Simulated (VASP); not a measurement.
# ZnCo3 (Fm-3m) in VASP: a series of runs, part 2 of 2

VASP 6.6.1.

## (4) Single point, PBEsol, collinear spin

This run uses another cell than the first one, of 11.51 Å³/atom.

Input file INCAR:

```
PREC = Accurate
ENCUT = 520
EDIFF = 1E-6
ISMEAR = 0
SIGMA = 0.1
LREAL = False
LASPH = True
NELM = 150
ALGO = Normal
ISIF = 2
LWAVE = False
LCHARG = True
ISPIN = 2
MAGMOM = -0.05 1.02 1.02 1.55
LORBIT = 11
NUPDOWN = 3.0
LMAXMIX = 4
GGA = PS
LELF = True
LVHAR = True
NBANDS = 32
```

Input file KPOINTS:

```
regular mesh
0
Gamma
  12 12 12
```

Input file POSCAR:

```
ZnCo3
1.0
    0.0000000000      2.8446290000      2.8446290000
    2.8446290000      0.0000000000      2.8446290000
    2.8446290000      2.8446290000      0.0000000000
Zn Co
1 3
Direct
    0.0000000000      0.0000000000      0.0000000000
    0.2500000000      0.2500000000      0.2500000000
    0.7500000000      0.7500000000      0.7500000000
    0.5000000000      0.5000000000      0.5000000000
```

Potentials or basis: VASP PAW PBE potentials, release 64 (Zn, Co).

Launch:

```console
$ cat potpaw_PBE.64/Zn/POTCAR potpaw_PBE.64/Co/POTCAR > POTCAR
$ mpirun -np 1 vasp_std > vasp.out
```

OUTCAR:

```text
PREC = Accurate
   ENCUT = 520
   EDIFF = 1E-6
   ISMEAR = 0
   LREAL = False
   LASPH = True
   NELM = 150
   ISIF = 2
   ISPIN = 2
   LORBIT = 11
   NUPDOWN = 3.0
   GGA = PS

 ion  position               nearest neighbor table
   1  0.000  0.000  0.000-   3 2.46   3 2.46   3 2.46   2 2.46   3 2.46   2 2.46   2 2.46   2 2.46
                             4 2.84   4 2.84   4 2.84   4 2.84   4 2.84   4 2.84
   2  0.250  0.250  0.250-   1 2.46   1 2.46   1 2.46   1 2.46   4 2.46   4 2.46   4 2.46   4 2.46
                             3 2.84   3 2.84   3 2.84   3 2.84   3 2.84   3 2.84
   3  0.750  0.750  0.750-   4 2.46   4 2.46   4 2.46   1 2.46   4 2.46   1 2.46   1 2.46   1 2.46
                             2 2.84   2 2.84   2 2.84   2 2.84   2 2.84   2 2.84
   4  0.500  0.500  0.500-   2 2.46   2 2.46   2 2.46   2 2.46   3 2.46   3 2.46   3 2.46   3 2.46
                             1 2.84   1 2.84   1 2.84   1 2.84   1 2.84   1 2.84

  LATTYP: Found a face centered cubic cell.
 ALAT       =     5.6892580000

  Lattice vectors:

 A1 = (   0.0000000000,   2.8446290000,   2.8446290000)
 A2 = (   2.8446290000,   0.0000000000,   2.8446290000)
 A3 = (   2.8446290000,   2.8446290000,   0.0000000000)

Analysis of symmetry for initial positions (statically):
=====================================================================
 Subroutine PRICEL returns:
 Original cell was already a primitive cell.

 Routine SETGRP: Setting up the symmetry group for a
 face centered cubic supercell.

 Subroutine GETGRP returns: Found 48 space group operations
 (whereof 48 operations were pure point group operations)
 out of a pool of 48 trial point group operations.

The static configuration has the point symmetry O_h .

Analysis of symmetry for dynamics (positions and initial velocities):
=====================================================================
 Subroutine PRICEL returns:
 Original cell was already a primitive cell.

 Routine SETGRP: Setting up the symmetry group for a
 face centered cubic supercell.

 Subroutine GETGRP returns: Found 48 space group operations
 (whereof 48 operations were pure point group operations)
 out of a pool of 48 trial point group operations.

The dynamic configuration has the point symmetry O_h .

Analysis of structural, dynamic, and magnetic symmetry:
=====================================================================
 Subroutine PRICEL returns:
 Original cell was already a primitive cell.

 Routine SETGRP: Setting up the symmetry group for a
 face centered cubic supercell.

 Subroutine GETGRP returns: Found 48 space group operations
 (whereof 48 operations were pure point group operations)
 out of a pool of 48 trial point group operations.

The overall configuration has the point symmetry O_h .

 Subroutine INISYM returns: Found 48 space group operations
 (whereof 48 operations are pure point group operations),
 and found     1 'primitive' translations

----------------------------------------------------------------------------------------

                                     Primitive cell

  volume of cell :      46.0370

  direct lattice vectors                    reciprocal lattice vectors
     0.000000000  2.844629000  2.844629000    -0.175769846  0.175769846  0.175769846
     2.844629000  0.000000000  2.844629000     0.175769846 -0.175769846  0.175769846
[... 92 lines left out ...]
   NSW    =      0    number of steps for IOM
   IBRION =     -1    ionic relax: 0-MD 1-quasi-New 2-CG
   NFREE  =      0    steps in history (QN), initial steepest desc. (CG)
   ISIF   =      2    stress and relaxation
   ISYM   =      2    0-nonsym 1-usesym 2-fastsym
   POTIM  = 0.5000    time-step for ionic-motion
   TEBEG  =    0.0;   TEEND  =   0.0 temperature during run
   PSTRESS=    0.0 pullay stress
   NELECT =      39.0000    total number of electrons
   NUPDOWN=       3.0000    fix difference up-down
   EMIN   =  10.00;   EMAX   =-10.00  energy-range for DOS
   EFERMI =   0.00;   METHOD = LEGACY
   ISMEAR =     0;   SIGMA  =   0.10  broadening in eV -4-tet -1-fermi 0-gaus
   EFERMI_NEDOS =   21; number of points for ismear=-14 and -15
   IALGO  =     38    algorithm
   IMIX   =      4    mixing-type and parameters
     AMIX     =   0.40;   BMIX     =  1.00
     AMIX_MAG =   1.60;   BMIX_MAG =  1.00
  volume/ion in A,a.u.               =      11.51        77.67
  Fermi-wavevector in a.u.,A,eV,Ry     =   1.549033  2.927248 32.647233  2.399504
  Thomas-Fermi vector in A             =   2.653898
   LORBIT       =     11    0 simple, 1 ext, 2 COOP (PROOUT), +10 PAW based schemes
   GGA     = PS    functional components
   LHFCALC =     F    Hartree Fock is set to
   AEXX    =    0.0000 exact exchange contribution
   IVDW    =     0    specifies the selected vdW correction
   LEPSILON=     F    determine dielectric tensor
   LRPA    =     F    only Hartree local field effects (RPA)
 spin polarized calculation
 Gauss-broadening in eV      SIGMA  =   0.10
  energy-cutoff  :      520.00
  volume of cell :       46.04
 maximum number of plane-waves:      1258
 NGX is ok and might be reduce to    30
   NGX = 15   NGY = 15   NGZ = 15

 number of electron      39.0000033 magnetization       2.9999918

 Free energy of the ion-electron system (eV)
  ---------------------------------------------------
  ext. energy  EPLUGINS =         0.00000000
  ---------------------------------------------------
  free energy    TOTEN  =       -24.24355567 eV

  energy without entropy =      -24.20640836  energy(sigma->0) =      -24.22498201

 E-fermi :   8.1239     XC(G=0): -13.2301

 val. band max:        8.1195087082   @ k =   0.1667   0.1667   0.0000
 cond. band min:       7.5496666295   @ k =  -0.2500   0.4167   0.1667
 fundamental gap:     -0.5698420786
 Fermi energy:         7.5488204738

 spin component 1

 k-point     1 :       0.0000    0.0000    0.0000
  band No.  band energies     occupation
      1      -1.5013      1.00000
      2       0.9504      1.00000
      3       0.9504      1.00000
      4       0.9852      1.00000
      5       0.9852      1.00000
      6       0.9852      1.00000
[... 805 lines left out ...]
     30      20.7208      0.00000
     31      21.2715      0.00000

 [... further k-points ...]

 spin component 2

 k-point     1 :       0.0000    0.0000    0.0000
  band No.  band energies     occupation
      1      -1.5358      1.00000
      2       0.9710      1.00000
      3       0.9710      1.00000
      4       0.9710      1.00000
      5       0.9742      1.00000
      6       0.9742      1.00000
[... 805 lines left out ...]
     30      20.8962      0.00000
     31      21.4222      0.00000

 [... further k-points ...]

 [bands above 31 left out]

------------------------ aborting loop because EDIFF is reached ----------------------------------------

  FORCE on cell =-STRESS in cart. coord.  units (eV):
  Direction    XX          YY          ZZ          XY          YZ          ZX
  --------------------------------------------------------------------------------------
  -------------------------------------------------------------------------------------
  Total       -3.4151643     -3.4151643     -3.4151643     -0.0000000      0.0000000     -0.0000000
  in kB     -118.8544079   -118.8544079   -118.8544079     -0.0000000      0.0000000     -0.0000000
  external PRESSURE =    -118.8544079 kB  Pullay stress =       0.0000000 kB

 VOLUME and BASIS-vectors are now :
 -----------------------------------------------------------------------------
  energy-cutoff  :      520.00
  volume of cell :       46.04
      direct lattice vectors                 reciprocal lattice vectors
     0.000000000  2.844629000  2.844629000    -0.175769846  0.175769846  0.175769846
     2.844629000  0.000000000  2.844629000     0.175769846 -0.175769846  0.175769846
     2.844629000  2.844629000  0.000000000     0.175769846  0.175769846 -0.175769846

 POSITION                                       TOTAL-FORCE (eV/Angst)
 -----------------------------------------------------------------------------------
      0.00000      0.00000      0.00000         0.000000      0.000000      0.000000
      1.42231      1.42231      1.42231        -0.000000     -0.000000     -0.000000
      4.26694      4.26694      4.26694         0.000000      0.000000      0.000000
      2.84463      2.84463      2.84463         0.000000      0.000000      0.000000
 -----------------------------------------------------------------------------------
    total drift:                                0.000000     -0.000000     -0.000000

  FREE ENERGIE OF THE ION-ELECTRON SYSTEM (eV)
  ---------------------------------------------------
  free  energy   TOTEN  =       -24.2435556704 eV

  energy  without entropy=      -24.2064083571  energy(sigma->0) =      -24.22498201

 total charge

# of ion       s       p       d       tot
------------------------------------------
    1        0.633   0.607   9.759  10.999
    2        0.427   0.455   7.333   8.215
    3        0.427   0.455   7.333   8.215
    4        0.466   0.473   7.233   8.172
--------------------------------------------------
tot          1.953   1.991  31.657  35.602

 magnetization (x)

# of ion       s       p       d       tot
------------------------------------------
    1       -0.006  -0.048  -0.012  -0.066
    2       -0.012  -0.034   0.945   0.899
    3       -0.012  -0.034   0.945   0.899
    4       -0.007  -0.035   1.408   1.366
--------------------------------------------------
tot         -0.036  -0.151   3.285   3.099
```

OSZICAR:

```text
N       E                     dE             d eps       ncg     rms          rms(c)
DAV:   1     0.253617864008E+03    0.25362E+03   -0.17263E+04  9504   0.176E+03
DAV:   2    -0.867544820723E+01   -0.26229E+03   -0.24571E+03  9232   0.334E+02
DAV:   3    -0.277549397289E+02   -0.19079E+02   -0.18476E+02 10296   0.110E+02
DAV:   4    -0.280613758986E+02   -0.30644E+00   -0.30619E+00 10520   0.145E+01
DAV:   5    -0.280731879705E+02   -0.11812E-01   -0.11811E-01 13680   0.217E+00    0.188E+01
DAV:   6    -0.265180488359E+02    0.15551E+01   -0.22692E+01 10640   0.764E+01    0.152E+01
DAV:   7    -0.267108516451E+02   -0.19280E+00   -0.13838E+01 10424   0.913E+01    0.239E+01
DAV:   8    -0.244188099461E+02    0.22920E+01   -0.16060E+01 10808   0.387E+01    0.625E+00
DAV:   9    -0.242617458497E+02    0.15706E+00   -0.62271E-01 11640   0.122E+01    0.201E+00
DAV:  10    -0.242463500030E+02    0.15396E-01   -0.92870E-02 11464   0.321E+00    0.836E-01
DAV:  11    -0.242439286277E+02    0.24214E-02   -0.65072E-03 12632   0.906E-01    0.391E-01
DAV:  12    -0.242436969400E+02    0.23169E-03   -0.11569E-03 12160   0.406E-01    0.180E-01
DAV:  13    -0.242435491711E+02    0.14777E-03   -0.41539E-04 14000   0.285E-01    0.391E-02
DAV:  14    -0.242435551801E+02   -0.60090E-05   -0.73996E-05 11912   0.771E-02    0.184E-02
DAV:  15    -0.242435556704E+02   -0.49032E-06   -0.42512E-06  8392   0.287E-02
   1 F= -.24243556E+02 E0= -.24224982E+02  d E =-.371473E-01  mag=     3.0000
```

Wall time 4.4 min (1 thread of Oxide Virtual Turin-like, shared host); peak memory 0.26 GiB.

Results:

```yaml
Free_energy: -24.2436 eV
Pressure: -11.9 GPa
Net_moment: 3.00 μB per cell
Site_moments: Zn -0.07; Co +0.90, +1.37 (each value once) μB
Valence_electrons_inside_the_program's_atomic_spheres: Zn 11.00; Co 8.21, 8.17 (each value once)
```

Caveat: the cell stands under tension; the PAW data sets were made with another functional, which shifts forces and pressure a little; the total moment is fixed, so each spin has its own Fermi level and the state may be an excited one.

## (5) Summary

| spin | fixed moment (μB) | cell | gap on the mesh (eV) | pressure (GPa) |
| --- | --- | --- | --- | --- |
| off | - | a = 4.153 Å, angles 60.0°, 4 atoms | none | -25.5 |
| off | - | a = 4.251 Å, angles 60.0°, 4 atoms | none | -30.4 |
| collinear | 3.0 | a = 4.023 Å, angles 60.0°, 4 atoms | - | -11.9 |

Alike in all rows: task single point; level PBEsol; potentials or basis VASP PAW PBE potentials, release 64 (Zn, Co); k mesh 12 × 12 × 12; cutoff (eV) 520; smearing gaussian 0.1 eV.

Caveats: the cell stands under tension; the PAW data sets were made with another functional, which shifts forces and pressure a little; the total moment is fixed, so each spin has its own Fermi level and the state may be an excited one (at least some runs).

Absolute energies hang on the potentials; compare differences alone.
